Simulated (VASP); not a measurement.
# NiGe: energy above the fitted minimum against volume, fitted and tested on a withheld row

System: NiGe, 4 Ni and 4 Ge in the cell, space group Pnma. From the study “NiGe: structure and properties in VASP”.

Method: Birch-Murnaghan fit, optB86b-vdW, DFT+U (Ni d 4 eV); plane waves and PAW (VASP 6.6.1). Spin-orbit coupling is left out; it would split some degenerate bands. Only the typed magnetic starts were tried, so the magnetic ground state may differ and with it the other results. No search among competing phases was made, and a listed structure need not be the one stable at ambient conditions. All values are for a static lattice at zero temperature.

Computed values, one withheld:

```tsv
volume (Å³/atom)	energy above the fitted minimum (eV/atom)
12.178	0.02998
12.437	0.01389
12.696	0.00419
12.955	0.00019
13.214	0.00124
13.473	?
13.733	0.01647
```

**Question.** Choose a law, fit it, and give the withheld energy above the fitted minimum (volume = 13.473 Å³/atom).

**Law.** Energy against volume follows the Birch–Murnaghan form, which is a polynomial in the Eulerian strain: third order, a cubic in t = (V/12.955)^(−2/3) − 1. In symbols, E = c0 + c1 t + c2 t² + c3 t³, with energy above the fitted minimum in eV/atom.

**Fit.** Least squares on 6 rows gives c0 = 1.8363e-4, c1 = 0.103288, c2 = 14.123 and c3 = 5.64302.

```tsv
volume (Å³/atom)	t	computed	fit	computed − fit
12.178	0.042096	0.02998	0.029979	0.000001
12.437	0.027577	0.01389	0.013891	-0.000001
12.696	0.013554	0.00419	0.004192	-0.000002
12.955	0	0.00019	0.000184	0.000006
13.214	-0.01311	0.00124	0.001244	-0.000004
13.733	-0.038134	0.01647	0.016469	0.000001
```

The slope vanishes at t = -0.003665, so the minimum lies at V = 12.955 × (1 + t)^(−3/2) = 13.03 Å³/atom. There B = V d²E/dV² = (4/9)(1 + t)² (d²E/dt²) / V = 153 GPa.

**Prediction.** At volume = 13.473 Å³/atom, t = -0.025799, so the law predicts 0.006822 eV/atom. The computed value is 0.00688 eV/atom, 0.000058 above the prediction. The row lies between fitted rows, so this is an interpolation. The miss is 18 times the rms residual of the fit, 0.000003.

Wall times in the study that this comes from, which may hold more runs than are used here (VASP, optB86b-vdW+U, spin-polarised, NiGe, 8 atoms, cutoff 410 eV), all on 4 MPI ranks of Intel Xeon 6975P-C (Granite Rapids), shared host:

| run | k-mesh | runs | wall time |
| --- | --- | --- | --- |
| cell relaxation | 5×8×5 | 2 | 2.7 to 15 min each |
| SCF | 5×8×5 | 8 | 67 to 90 s each |
| SCF and bands | 5×8×5 | 1 | 3.1 min |
| SCF and DOS | 8×11×7 | 1 | 3 min |

[Lines on the potential files, build, host, timing and source positions are cut from VASP's logs without a mark.]

[Logs are printed without paths, hosts, clocks, repeated set-up lines and the standing remarks that a program may print on its own settings, such as how far it seeks lower states.]

[Hosts, paths, dates, database ids (printed as entryN), source tags and the programs' standing remarks are cut or masked in the printed files.]

[A measured line is paired with the nearest computed mode of its activity, which favours agreement.]

[In band tables of VASP the shares of atoms and orbitals are scaled to a sum of 1 inside the atoms' spheres.]
